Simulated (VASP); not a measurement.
# MgTl (Pm-3m) in VASP: single point with r2SCAN

Aim: the single point of MgTl with r2SCAN.

Program: VASP 6.6.1. These are calculated values, not measurements. Logs are shortened: lines on timing, memory, paths and dates and some standing lists are left out, and cuts for length are marked.

**1. The cell of the first run**

The structure is cubic, space group Pm-3m (No. 221). The conventional cell has a = 3.635 Å, b = 3.635 Å, c = 3.635 Å, α = 90.00°, β = 90.00°, γ = 90.00°. Mg (site symmetry m-3m) has 8 Tl at 3.15 Å and 6 Mg at 3.63 Å within 4.1 Å. Within 4.1 Å of Tl (site symmetry m-3m) lie 8 Mg at 3.15 Å and 6 Tl at 3.63 Å.

**2. Single point, r2SCAN**

Contents of POSCAR:

```
MgTl
1.0
    3.6350000000      0.0000000000      0.0000000000
    0.0000000000      3.6350000000      0.0000000000
    0.0000000000      0.0000000000      3.6350000000
Mg Tl
1 1
Direct
    0.0000000000      0.0000000000      0.0000000000
    0.5000000000      0.5000000000      0.5000000000
```

Contents of INCAR.step1:

```
PREC = Accurate
ENCUT = 520
ISMEAR = 0
SIGMA = 0.1
LREAL = False
LASPH = True
NELM = 60
NBANDS = 14
GGA = PE
ALGO = Normal
EDIFF = 1E-4
LWAVE = True
LCHARG = False
```

Contents of INCAR.step2:

```
PREC = Accurate
ENCUT = 520
EDIFF = 1E-6
ISMEAR = 0
SIGMA = 0.1
LREAL = False
LASPH = True
NELM = 60
ALGO = Normal
ISIF = 2
LWAVE = False
LCHARG = False
METAGGA = R2SCAN
LMIXTAU = True
NBANDS = 14
ISTART = 1
```

Contents of KPOINTS:

```
regular mesh
0
Gamma
  12 12 12
```

Potentials or basis: VASP PAW PBE potentials, release 64 (Mg, Tl_d).

The run is started by

```
cat potpaw_PBE.64/Mg/POTCAR potpaw_PBE.64/Tl_d/POTCAR > POTCAR
cp INCAR.step1 INCAR
mpirun -np 1 vasp_std > vasp.out
cp INCAR.step2 INCAR
mpirun -np 1 vasp_std > vasp.out
```

OUTCAR:

```text
PREC = Accurate
   ENCUT = 520
   EDIFF = 1E-6
   ISMEAR = 0
   LREAL = False
   LASPH = True
   NELM = 60
   ISIF = 2
   METAGGA = R2SCAN
   ISTART = 1

 ion  position               nearest neighbor table
   1  0.000  0.000  0.000-   2 3.15   2 3.15   2 3.15   2 3.15   2 3.15   2 3.15   2 3.15   2 3.15

   2  0.500  0.500  0.500-   1 3.15   1 3.15   1 3.15   1 3.15   1 3.15   1 3.15   1 3.15   1 3.15

  LATTYP: Found a simple cubic cell.
 ALAT       =     3.6350000000

  Lattice vectors:

 A1 = (   3.6350000000,   0.0000000000,   0.0000000000)
 A2 = (   0.0000000000,   3.6350000000,   0.0000000000)
 A3 = (   0.0000000000,   0.0000000000,   3.6350000000)

Analysis of symmetry for initial positions (statically):
=====================================================================
 Subroutine PRICEL returns:
 Original cell was already a primitive cell.

 Routine SETGRP: Setting up the symmetry group for a
 simple cubic supercell.

 Subroutine GETGRP returns: Found 48 space group operations
 (whereof 48 operations were pure point group operations)
 out of a pool of 48 trial point group operations.

The static configuration has the point symmetry O_h .

Analysis of symmetry for dynamics (positions and initial velocities):
=====================================================================
 Subroutine PRICEL returns:
 Original cell was already a primitive cell.

 Routine SETGRP: Setting up the symmetry group for a
 simple cubic supercell.

 Subroutine GETGRP returns: Found 48 space group operations
 (whereof 48 operations were pure point group operations)
 out of a pool of 48 trial point group operations.

The dynamic configuration has the point symmetry O_h .

 Subroutine INISYM returns: Found 48 space group operations
 (whereof 48 operations are pure point group operations),
 and found     1 'primitive' translations

----------------------------------------------------------------------------------------

                                     Primitive cell

  volume of cell :      48.0301

  direct lattice vectors                    reciprocal lattice vectors
     3.635000000  0.000000000  0.000000000     0.275103164  0.000000000  0.000000000
     0.000000000  3.635000000  0.000000000     0.000000000  0.275103164  0.000000000
     0.000000000  0.000000000  3.635000000     0.000000000  0.000000000  0.275103164

  length of vectors
     3.635000000  3.635000000  3.635000000     0.275103164  0.275103164  0.275103164

  position of ions in fractional coordinates (direct lattice)
     0.000000000  0.000000000  0.000000000
     0.500000000  0.500000000  0.500000000

  ion indices of the primitive-cell ions
   primitive index   ion index
                 1           1
                 2           2

----------------------------------------------------------------------------------------

 KPOINTS: regular mesh

Automatic generation of k-mesh.
 Grid dimensions read from file:
 generate k-points for:   12   12   12

 Generating k-lattice:

  Cartesian coordinates                     Fractional coordinates (reciprocal lattice)
     0.022925264  0.000000000  0.000000000     0.083333333  0.000000000  0.000000000
     0.000000000  0.022925264  0.000000000     0.000000000  0.083333333  0.000000000
     0.000000000  0.000000000  0.022925264     0.000000000  0.000000000  0.083333333

  Length of vectors
     0.022925264  0.022925264  0.022925264

  Shift w.r.t. Gamma in fractional coordinates (k-lattice)
     0.000000000  0.000000000  0.000000000

 Subroutine IBZKPT returns following result:
 ===========================================

 Found     84 irreducible k-points:

 Following reciprocal coordinates:
            Coordinates               Weight
  0.000000  0.000000  0.000000      1.000000
  0.083333  0.000000  0.000000      6.000000
  0.166667  0.000000  0.000000      6.000000
  0.250000  0.000000  0.000000      6.000000
  0.333333  0.000000  0.000000      6.000000
  0.416667  0.000000  0.000000      6.000000
[... 16 lines left out ...]
  0.333333  0.333333  0.000000     12.000000
  0.416667  0.333333  0.000000     24.000000
 [... further k-points ...]
   k-points           NKPTS =     84   k-points in BZ     NKDIM =     84   number of bands    NBANDS=     14
   number of dos      NEDOS =    301   number of ions     NIONS =      2
   total plane-waves  NPLWV =  21952
   dimension x,y,z NGX =    28 NGY =   28 NGZ =   28
   dimension x,y,z NGXF=    56 NGYF=   56 NGZF=   56
   ions per type =               1   1
   NGX,Y,Z   is equivalent  to a cutoff of  12.81, 12.81, 12.81 a.u.
   NGXF,Y,Z  is equivalent  to a cutoff of  25.61, 25.61, 25.61 a.u.
 SYSTEM =  unknown system
   PREC   = accura    normal or accurate (medium, high low for compatibility)
   ISTART =      1    job   : 0-new  1-cont  2-samecut
   ICHARG =      0    charge: 1-file 2-atom 10-const
   ISPIN  =      1    spin polarized calculation?
   LNONCOLLINEAR =      F non collinear calculations
   LSORBIT =      F    spin-orbit coupling
   LASPH  =      T    aspherical Exc in radial PAW
   ENCUT  =  520.0 eV  38.22 Ry    6.18 a.u.   6.76  6.76  6.76*2*pi/ulx,y,z
   NELM   =     60;   NELMIN=  2; NELMDL=  0     # of ELM steps
   EDIFF  = 0.1E-05   stopping-criterion for ELM
   LREAL  =      F    real-space projection
   EDIFFG = 0.1E-04   stopping-criterion for IOM
   NSW    =      0    number of steps for IOM
   IBRION =     -1    ionic relax: 0-MD 1-quasi-New 2-CG
   NFREE  =      0    steps in history (QN), initial steepest desc. (CG)
   ISIF   =      2    stress and relaxation
   ISYM   =      2    0-nonsym 1-usesym 2-fastsym
   POTIM  = 0.5000    time-step for ionic-motion
   TEBEG  =    0.0;   TEEND  =   0.0 temperature during run
   PSTRESS=    0.0 pullay stress
   NELECT =      15.0000    total number of electrons
   NUPDOWN=      -1.0000    fix difference up-down
   EMIN   =  10.00;   EMAX   =-10.00  energy-range for DOS
   EFERMI =   0.00;   METHOD = LEGACY
   ISMEAR =     0;   SIGMA  =   0.10  broadening in eV -4-tet -1-fermi 0-gaus
   EFERMI_NEDOS =   21; number of points for ismear=-14 and -15
   IALGO  =     38    algorithm
   IMIX   =      4    mixing-type and parameters
     AMIX     =   0.40;   BMIX     =  1.00
     AMIX_MAG =   1.60;   BMIX_MAG =  1.00
  volume/ion in A,a.u.               =      24.02       162.06
  Fermi-wavevector in a.u.,A,eV,Ry     =   1.110710  2.098938 16.785202  1.233678
  Thomas-Fermi vector in A             =   2.247265
   LORBIT       =      0    0 simple, 1 ext, 2 COOP (PROOUT), +10 PAW based schemes
   METAGGA = R2SCAN    functional components
   LHFCALC =     F    Hartree Fock is set to
   AEXX    =    0.0000 exact exchange contribution
   IVDW    =     0    specifies the selected vdW correction
   LEPSILON=     F    determine dielectric tensor
   LRPA    =     F    only Hartree local field effects (RPA)
 non-spin polarized calculation
 Gauss-broadening in eV      SIGMA  =   0.10
  energy-cutoff  :      520.00
  volume of cell :       48.03
 maximum number of plane-waves:      1328
 NGX is ok and might be reduce to    28
   NGX = 13   NGY = 13   NGZ = 13

 number of electron      14.9999994 magnetization

 Free energy of the ion-electron system (eV)
  ---------------------------------------------------
  ext. energy  EPLUGINS =         0.00000000
  ---------------------------------------------------
  free energy    TOTEN  =       -57.39016405 eV

  energy without entropy =      -57.38688719  energy(sigma->0) =      -57.38852562

 E-fermi :   5.5721     XC(G=0): -10.5087

 val. band max:        5.5490001570   @ k =   0.5000   0.5000   0.0833
 cond. band min:       5.5738736385   @ k =   0.4167   0.2500   0.0000
 fundamental gap:      0.0248734816
 Fermi energy:         5.5721028931

 k-point     1 :       0.0000    0.0000    0.0000
  band No.  band energies     occupation
      1      -6.7464      2.00000
      2      -6.7464      2.00000
      3      -6.3744      2.00000
      4      -6.3744      2.00000
      5      -6.3744      2.00000
      6      -4.5932      2.00000
      7       8.1225      0.00000
      8       8.1225      0.00000
      9       8.1225      0.00000
     10       9.5552      0.00000
     11      11.0825      0.00000
     12      11.0825      0.00000
     13      20.2009      0.00000
     14      20.2009      0.00000

 k-point     2 :       0.0833    0.0000    0.0000
  band No.  band energies     occupation
      1      -6.7439      2.00000
      2      -6.7259      2.00000
      3      -6.3840      2.00000
      4      -6.3840      2.00000
      5      -6.3734      2.00000
      6      -4.5071      2.00000
      7       6.9421      0.00000
      8       8.2204      0.00000
      9       8.2204      0.00000
     10      10.0122      0.00000
     11      11.1220      0.00000
     12      12.0027      0.00000
     13      18.9380      0.00000
     14      18.9380      0.00000

 k-point     3 :       0.1667    0.0000    0.0000
  band No.  band energies     occupation
      1      -6.7368      2.00000
      2      -6.6718      2.00000
      3      -6.4101      2.00000
      4      -6.4101      2.00000
      5      -6.3705      2.00000
      6      -4.2469      2.00000
      7       5.2297      2.00000
      8       8.5079      0.00000
      9       8.5079      0.00000
     10      10.3383      0.00000
     11      11.2377      0.00000
     12      13.9798      0.00000
     13      17.3804      0.00000
     14      17.3804      0.00000
[... 324 lines left out ...]
 k-point    23 :       0.3333    0.3333    0.0000
  band No.  band energies     occupation
      1      -6.6542      2.00000
      2      -6.6167      2.00000
      3      -6.4678      2.00000
      4      -6.4649      2.00000
      5      -6.3355      2.00000
      6      -1.9442      2.00000
      7       3.4113      2.00000
      8       3.5949      2.00000
      9       8.4387      0.00000
     10      11.0579      0.00000
     11      12.9569      0.00000
     12      14.9448      0.00000
     13      15.6015      0.00000
     14      16.7508      0.00000

 k-point    24 :       0.4167    0.3333    0.0000
  band No.  band energies     occupation
      1      -6.6924      2.00000
      2      -6.6057      2.00000
      3      -6.4911      2.00000
      4      -6.4629      2.00000
      5      -6.2784      2.00000
      6      -1.3479      2.00000
      7       2.3465      2.00000
      8       4.1073      2.00000
      9       7.4086      0.00000
     10      11.7269      0.00000
     11      13.5189      0.00000
     12      14.3591      0.00000
     13      15.0017      0.00000
     14      16.9099      0.00000

 [... further k-points ...]

------------------------ aborting loop because EDIFF is reached ----------------------------------------

  FORCE on cell =-STRESS in cart. coord.  units (eV):
  Direction    XX          YY          ZZ          XY          YZ          ZX
  --------------------------------------------------------------------------------------
  -------------------------------------------------------------------------------------
  Total       -0.0493254     -0.0493254     -0.0493254     -0.0000000     -0.0000000      0.0000000
  in kB       -1.6453873     -1.6453873     -1.6453873     -0.0000000     -0.0000000      0.0000000
  external PRESSURE =      -1.6453873 kB  Pullay stress =       0.0000000 kB

 VOLUME and BASIS-vectors are now :
 -----------------------------------------------------------------------------
  energy-cutoff  :      520.00
  volume of cell :       48.03
      direct lattice vectors                 reciprocal lattice vectors
     3.635000000  0.000000000  0.000000000     0.275103164  0.000000000  0.000000000
     0.000000000  3.635000000  0.000000000     0.000000000  0.275103164  0.000000000
     0.000000000  0.000000000  3.635000000     0.000000000  0.000000000  0.275103164

 POSITION                                       TOTAL-FORCE (eV/Angst)
 -----------------------------------------------------------------------------------
      0.00000      0.00000      0.00000         0.000000      0.000000      0.000000
      1.81750      1.81750      1.81750         0.000000      0.000000      0.000000
 -----------------------------------------------------------------------------------
    total drift:                                0.000000      0.000000      0.000000

  FREE ENERGIE OF THE ION-ELECTRON SYSTEM (eV)
  ---------------------------------------------------
  free  energy   TOTEN  =       -57.3901640507 eV

  energy  without entropy=      -57.3868871886  energy(sigma->0) =      -57.38852562
```

Wall time 76 s (1 thread of Intel Xeon 6975P-C (Granite Rapids), shared host); peak memory 0.21 GiB.

Results:

```
Free energy            : -57.3902 eV
Pressure               : -0.2 GPa
Band gap on the k mesh : zero (an odd number of electrons rules out a gap without spin polarisation)
```

Levels at points of the mesh, in eV from the Fermi level:
| k point | band 3 | band 4 | band 5 | band 6 | band 7 | band 8 | band 9 | band 10 | band 11 | band 12 |
| --- | --- | --- | --- | --- | --- | --- | --- | --- | --- | --- |
| (0.00, 0.00, 0.00) | -11.95 | -11.95 | -11.95 | -10.17 | 2.55 | 2.55 | 2.55 | 3.98 | 5.51 | 5.51 |
| (0.50, 0.00, 0.00) | -12.09 | -12.05 | -11.93 | -7.79 | -5.18 | 4.88 | 4.88 | 6.35 | 6.40 | 7.64 |
| (0.50, 0.50, 0.00) | -12.07 | -12.07 | -11.74 | -5.73 | -2.81 | -2.81 | -0.09 | 7.58 | 8.89 | 9.32 |
| (0.50, 0.50, 0.50) | -12.28 | -11.74 | -11.74 | -3.77 | -0.34 | -0.34 | -0.34 | 2.15 | 2.15 | 2.15 |

Caveat: the PAW data sets were made with another functional, which shifts forces and pressure a little; spin-orbit coupling is left out, which moves the levels of the heavy elements.
